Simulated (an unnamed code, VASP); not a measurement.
# Cross-check of B6P between VASP and the unnamed code

Aim: how closely do two programs agree when they are given the same cell, functional and k mesh? The cell is taken from a series of runs on this material, whose earlier steps may have relaxed, scaled, displaced or heated it; both programs get it as it stands.

Method: plane waves, with VASP 6.6.1 beside it; B3LYP, in the unnamed code.

## (1) Starting point

It takes space group R-3m (No. 166, trigonal). The conventional cell has a = 5.979 Å, b = 5.979 Å, c = 11.828 Å, α = 90.00°, β = 90.00°, γ = 120.00°. Nearest to B lie 5 B at 1.74 to 1.80 Å and 1 P at 1.91 Å. B has 6 B at 1.74 to 1.87 Å nearest. Nearest to P lie 3 B at 1.91 Å and 1 P at 2.24 Å. Farther neighbours are not listed.

Coordinates:

```
B P
1.0
     2.98968    1.72609    3.94255
    -2.98968    1.72609    3.94255
     0.00000   -3.45219    3.94255
B P
12 2
Direct
  0.18379 0.71758 0.18379
  0.18379 0.18379 0.71758
  0.71758 0.18379 0.18379
  0.28242 0.81621 0.81621
  0.81621 0.28242 0.81621
  0.81621 0.81621 0.28242
  0.01302 0.32623 0.01302
  0.01302 0.01302 0.32623
  0.32623 0.01302 0.01302
  0.67377 0.98698 0.98698
  0.98698 0.67377 0.98698
  0.98698 0.98698 0.67377
  0.40510 0.40510 0.40510
  0.59490 0.59490 0.59490
```

## (2) VASP: single point, B3LYP

With cell and atoms fixed, the geometry can't cause a difference; cores, projectors, grids and the points listed under the comparison can.

Lines of VASP's logs that name or quote its potential files are left out.

The run reads the wave functions of an earlier VASP run, which isn't shown here.

Contents of INCAR:

```
SYSTEM = B6P
PREC = Accurate
ENCUT = 420
EDIFF = 1E-06
NELM = 100
ISMEAR = 0
SIGMA = 0.02
LREAL = .FALSE.
ALGO = Normal
LHFCALC = .TRUE.
AEXX = 0.2
GGA = B3
AGGAX = 0.72
AGGAC = 0.81
ALDAC = 0.19
LASPH = .TRUE.
NBANDS = 37
PRECFOCK = Fast
LORBIT = 11
LWAVE = .FALSE.
LCHARG = .FALSE.
KPAR = 16
ISIF = 2
```

Contents of POSCAR:

```
B6P
1.0
    2.9896833342      1.7260944778      3.9425515572
   -2.9896833342      1.7260944778      3.9425515572
    0.0000000000     -3.4521889556      3.9425515572
B P
12 2
Direct
    0.1837920022      0.7175781184      0.1837920022
    0.1837920022      0.1837920022      0.7175781184
    0.7175781184      0.1837920022      0.1837920022
    0.2824218816      0.8162079978      0.8162079978
    0.8162079978      0.2824218816      0.8162079978
    0.8162079978      0.8162079978      0.2824218816
    0.0130212902      0.3262328002      0.0130212902
    0.0130212902      0.0130212902      0.3262328002
    0.3262328002      0.0130212902      0.0130212902
    0.6737671998      0.9869787098      0.9869787098
    0.9869787098      0.6737671998      0.9869787098
    0.9869787098      0.9869787098      0.6737671998
    0.4051026992      0.4051026992      0.4051026992
    0.5948973008      0.5948973008      0.5948973008
```

Contents of KPOINTS:

```
Automatic mesh
0
Gamma
6 6 6
0 0 0
```

The projector-augmented-wave data sets are B and P (PBE family, release 64).

The run is started by

```sh
$ mpirun -np 16 vasp_std
```

Numbers of over 12 decimals in the logs are rounded to 6 here.

Output:

```text
[banner, memory and clock lines left out]
running   16 mpi-ranks, on    1 nodes
 distrk:  each k-point on    1 cores,   16 groups
 distr:  one band on    1 cores,    1 groups

 POSCAR found type information on POSCAR B P
 POSCAR found :  2 types and      14 ions
|                                                                             |
|           W    W    AA    RRRRR   N    N  II  N    N   GGGG   !!!           |
|           W    W   A  A   R    R  NN   N  II  NN   N  G    G  !!!           |
|           W    W  A    A  R    R  N N  N  II  N N  N  G       !!!           |
|           W WW W  AAAAAA  RRRRR   N  N N  II  N  N N  G  GGG   !            |
|           WW  WW  A    A  R   R   N   NN  II  N   NN  G    G                |
|           W    W  A    A  R    R  N    N  II  N    N   GGGG   !!!           |
|                                                                             |
|     For optimal performance we recommend to set                             |
|       NCORE = 2 up to number-of-cores-per-socket                            |
|     NCORE specifies how many cores store one orbital (NPAR=cpu/NCORE).      |
|     This setting can greatly improve the performance of VASP for DFT.       |
|     The default, NCORE=1 might be grossly inefficient on modern             |
|     multi-core architectures or massively parallel machines. Do your        |
|     Unfortunately you need to use the default for GW and RPA                |
|     calculations (for HF NCORE is supported but not extensively tested      |
|     yet).                                                                   |
|                                                                             |

|                                                                             |
|               ----> ADVICE to this user running VASP <----                  |
|                                                                             |
|     You enforced a specific xc type in the INCAR file but a different       |
|     [... a line on the potential file left out ...]
|     I HOPE YOU KNOW WHAT YOU ARE DOING!                                     |
|                                                                             |

 LDA part: xc-table for (Slater(with rela. corr.)+VWN3), standard interpolation
 found WAVECAR, reading the header
 POSCAR, INCAR and KPOINTS ok, starting setup
 FFT: planning ... GRIDC
 FFT: planning ... GRID_SOFT
 FFT: planning ... GRID
 reading WAVECAR
 the WAVECAR file was read successfully
 initial charge from wavefunction
 entering main loop
       N       E                     dE             d eps       ncg     rms          rms(c)
DAV:   1    -0.101408394253E+03   -0.10141E+03   -0.10867E+00  2504   0.465E+00    0.858E-01
DAV:   2    -0.101426133355E+03   -0.17739E-01   -0.96464E-02  2707   0.136E+00    0.646E-01
DAV:   3    -0.101416808421E+03    0.93249E-02   -0.67701E-03  2882   0.382E-01    0.376E-01
DAV:   4    -0.101413876611E+03    0.29318E-02   -0.26259E-03  2819   0.218E-01    0.208E-01
DAV:   5    -0.101413112702E+03    0.76391E-03   -0.83444E-04  2910   0.117E-01    0.114E-01
DAV:   6    -0.101412919953E+03    0.19275E-03   -0.24723E-04  2857   0.623E-02    0.668E-02
DAV:   7    -0.101412873515E+03    0.46438E-04   -0.66429E-05  2918   0.323E-02    0.446E-02
DAV:   8    -0.101412862388E+03    0.11127E-04   -0.16136E-05  2921   0.162E-02    0.299E-02
DAV:   9    -0.101412859698E+03    0.26909E-05   -0.40471E-06  2753   0.833E-03    0.195E-02
DAV:  10    -0.101412859047E+03    0.65038E-06   -0.10304E-06  1600   0.446E-03
   1 F= -.10141286E+03 E0= -.10141286E+03  d E =-.611243E-20
```

Parts of OUTCAR (step 2):

```text
ion  position               nearest neighbor table
   1  0.184  0.718  0.184-   6 1.74   4 1.74   8 1.77   9 1.77  11 1.80  13 1.91
   2  0.184  0.184  0.718-   4 1.74   5 1.74   7 1.77   9 1.77  12 1.80  13 1.91
   3  0.718  0.184  0.184-   6 1.74   5 1.74   8 1.77   7 1.77  10 1.80  13 1.91
   4  0.282  0.816  0.816-   2 1.74   1 1.74  12 1.77  11 1.77   9 1.80  14 1.91
   5  0.816  0.282  0.816-   2 1.74   3 1.74  12 1.77  10 1.77   7 1.80  14 1.91
   6  0.816  0.816  0.282-   1 1.74   3 1.74  10 1.77  11 1.77   8 1.80  14 1.91
   7  0.013  0.326  0.013-  11 1.74   2 1.77   3 1.77   5 1.80   9 1.87   8 1.87
   8  0.013  0.013  0.326-  12 1.74   3 1.77   1 1.77   6 1.80   9 1.87   7 1.87
   9  0.326  0.013  0.013-  10 1.74   2 1.77   1 1.77   4 1.80   7 1.87   8 1.87
  10  0.674  0.987  0.987-   9 1.74   6 1.77   5 1.77   3 1.80  11 1.87  12 1.87
  11  0.987  0.674  0.987-   7 1.74   6 1.77   4 1.77   1 1.80  10 1.87  12 1.87
  12  0.987  0.987  0.674-   8 1.74   5 1.77   4 1.77   2 1.80  10 1.87  11 1.87
  13  0.405  0.405  0.405-   1 1.91   3 1.91   2 1.91  14 2.24
  14  0.595  0.595  0.595-   4 1.91   5 1.91   6 1.91  13 2.24

  LATTYP: Found a trigonal (rhomboedric) cell.
 ALAT       =     5.2403550802
 COS(alpha) =     0.3490330404

 Subroutine GETGRP returns: Found 12 space group operations
 (whereof 12 operations were pure point group operations)

The static configuration has the point symmetry D_3d.

 Found     32 irreducible k-points:

   k-points           NKPTS =     32   k-points in BZ     NKDIM =    216   number of bands    NBANDS=     37

   dimension x,y,z NGX =    36 NGY =   36 NGZ =   36
   dimension x,y,z NGXF=    72 NGYF=   72 NGZF=   72

   ENCUT  =  420.0 eV  30.87 Ry    5.56 a.u.   8.76  8.76  8.76*2*pi/ulx,y,z

   NELECT =      46.0000    total number of electrons

 k-points in reciprocal lattice and weights: Automatic mesh
   0.00000000  0.00000000  0.00000000       0.005
   0.16666667 -0.00000000  0.00000000       0.028
   0.33333333 -0.00000000  0.00000000       0.028
   0.50000000 -0.00000000  0.00000000       0.014
   0.16666667  0.16666667  0.00000000       0.028
   0.33333333  0.16666667  0.00000000       0.056
   0.50000000  0.16666667  0.00000000       0.056
  -0.33333333  0.16666667  0.00000000       0.056
  -0.16666667  0.16666667  0.00000000       0.028
[...]
-0.33333333  0.50000000  0.33333333       0.028
   0.50000000  0.50000000  0.50000000       0.005

  exchange ACFDT corr.  =         0.00000000  see jH, gK, PRB 81, 115126

 average (electrostatic) potential at core
       1 -23.2888       2 -23.2888       3 -23.2888       4 -23.2888       5 -23.2888
       6 -23.2888       7 -22.9377       8 -22.9377       9 -22.9377      10 -22.9377
      11 -22.9377      12 -22.9377      13 -79.7383      14 -79.7383

 E-fermi :   4.8258

 k-point     1 :       0.0000    0.0000    0.0000
  band No.  band energies     occupation
    ...
     19       3.0831      2.00000
     20       4.0597      2.00000
     21       4.0597      2.00000
     22       4.4225      2.00000
     23       4.4225      2.00000
     24      10.4468      0.00000
     25      10.6073      0.00000
     26      10.6073      0.00000
     27      10.7807      0.00000
     28      11.7388      0.00000
    ...

 k-point     2 :       0.1667   -0.0000    0.0000
  band No.  band energies     occupation
    ...
     19       3.3850      2.00000
     20       3.6301      2.00000
     21       3.8865      2.00000
     22       4.0294      2.00000
     23       4.4431      2.00000
     24      10.0072      0.00000
     25      10.5584      0.00000
     26      11.0418      0.00000
     27      11.1110      0.00000
     28      11.8318      0.00000
    ...

 k-point     3 :       0.3333   -0.0000    0.0000
  band No.  band energies     occupation
    ...
     19       2.6818      2.00000
     20       2.7418      2.00000
     21       3.3618      2.00000
     22       3.6625      2.00000
     23       4.4399      2.00000
     24       9.0986      0.00000
     25      10.4517      0.00000
     26      10.5677      0.00000
     27      11.1368      0.00000
     28      12.3505      0.00000
    ...

  Total        0.7548218      0.7548218      0.7565567      0.0000000     -0.0000000      0.0000000
  in kB        9.9068737      9.9068737      9.9296436      0.0000000     -0.0000000      0.0000000
  external PRESSURE =       9.9144637 kB  Pullay stress =       0.0000000 kB

  energy-cutoff  :      420.00
  volume of cell :      122.07
      direct lattice vectors                 reciprocal lattice vectors
     2.989683334  1.726094478  3.942551557     0.167241793  0.096557094  0.084547616
    -2.989683334  1.726094478  3.942551557    -0.167241793  0.096557094  0.084547616
     0.000000000 -3.452188956  3.942551557     0.000000000 -0.193114188  0.084547616

 POSITION                                       TOTAL-FORCE (eV/Angst)
 -----------------------------------------------------------------------------------
     -1.59585      0.92137      4.27831        -0.060630      0.035005      0.029088
      0.00000     -1.84273      4.27831         0.000000     -0.070010      0.029088
      1.59585      0.92137      4.27831         0.060630      0.035005      0.029088
     -1.59585     -0.92137      7.54935        -0.060630     -0.035005     -0.029088
      1.59585     -0.92137      7.54935         0.060630     -0.035005     -0.029088
      0.00000      1.84273      7.54935         0.000000      0.070010     -0.029088
     -0.93640      0.54063      1.38886        -0.065119      0.037597     -0.083144
      0.00000     -1.08127      1.38886         0.000000     -0.075193     -0.083144
      0.93640      0.54063      1.38886         0.065119      0.037597     -0.083144
     -0.93640     -0.54063     10.43879        -0.065119     -0.037597      0.083144
      0.93640     -0.54063     10.43879         0.065119     -0.037597      0.083144
      0.00000      1.08127     10.43879         0.000000      0.075193      0.083144
      0.00000      0.00000      4.79141         0.000000      0.000000     -0.031617
      0.00000      0.00000      7.03624         0.000000      0.000000      0.031617
 -----------------------------------------------------------------------------------
    total drift:                               -0.000000      0.000000      0.000000

  FREE ENERGIE OF THE ION-ELECTRON SYSTEM (eV)
  ---------------------------------------------------
  free  energy   TOTEN  =      -101.4128590472 eV

  energy  without entropy=     -101.4128590472  energy(sigma->0) =     -101.41285905

 total charge
# of ion       s       p       d       tot
------------------------------------------
    1        0.689   1.418   0.000   2.106
    2        0.689   1.418   0.000   2.106
    3        0.689   1.418   0.000   2.106
    4        0.689   1.418   0.000   2.106
    5        0.689   1.418   0.000   2.106
    6        0.689   1.418   0.000   2.106
    7        0.681   1.321   0.000   2.002
    8        0.681   1.321   0.000   2.002
    9        0.681   1.321   0.000   2.002
   10        0.681   1.321   0.000   2.002
   11        0.681   1.321   0.000   2.002
   12        0.681   1.321   0.000   2.002
   13        0.997   1.613   0.000   2.609
   14        0.997   1.613   0.000   2.609
--------------------------------------------------
tot         10.213  19.657   0.000  29.870

[... 3 further parts left out ...]
```

The run ends at a pressure of 0.99 GPa, with forces up to 0.11 eV/Å.

(Part 1 of 2 ends here.)

[Lines on the potential files, build, host, timing and source positions are cut from VASP's logs without a mark.]

[Logs are printed without paths, hosts, clocks, repeated set-up lines and the standing remarks that a program may print on its own settings, such as how far it seeks lower states.]

[Hosts, paths, dates, database ids (printed as entryN), source tags and the programs' standing remarks are cut or masked in the printed files.]

[VASP runs that did not converge can be left out without a line of their own.]
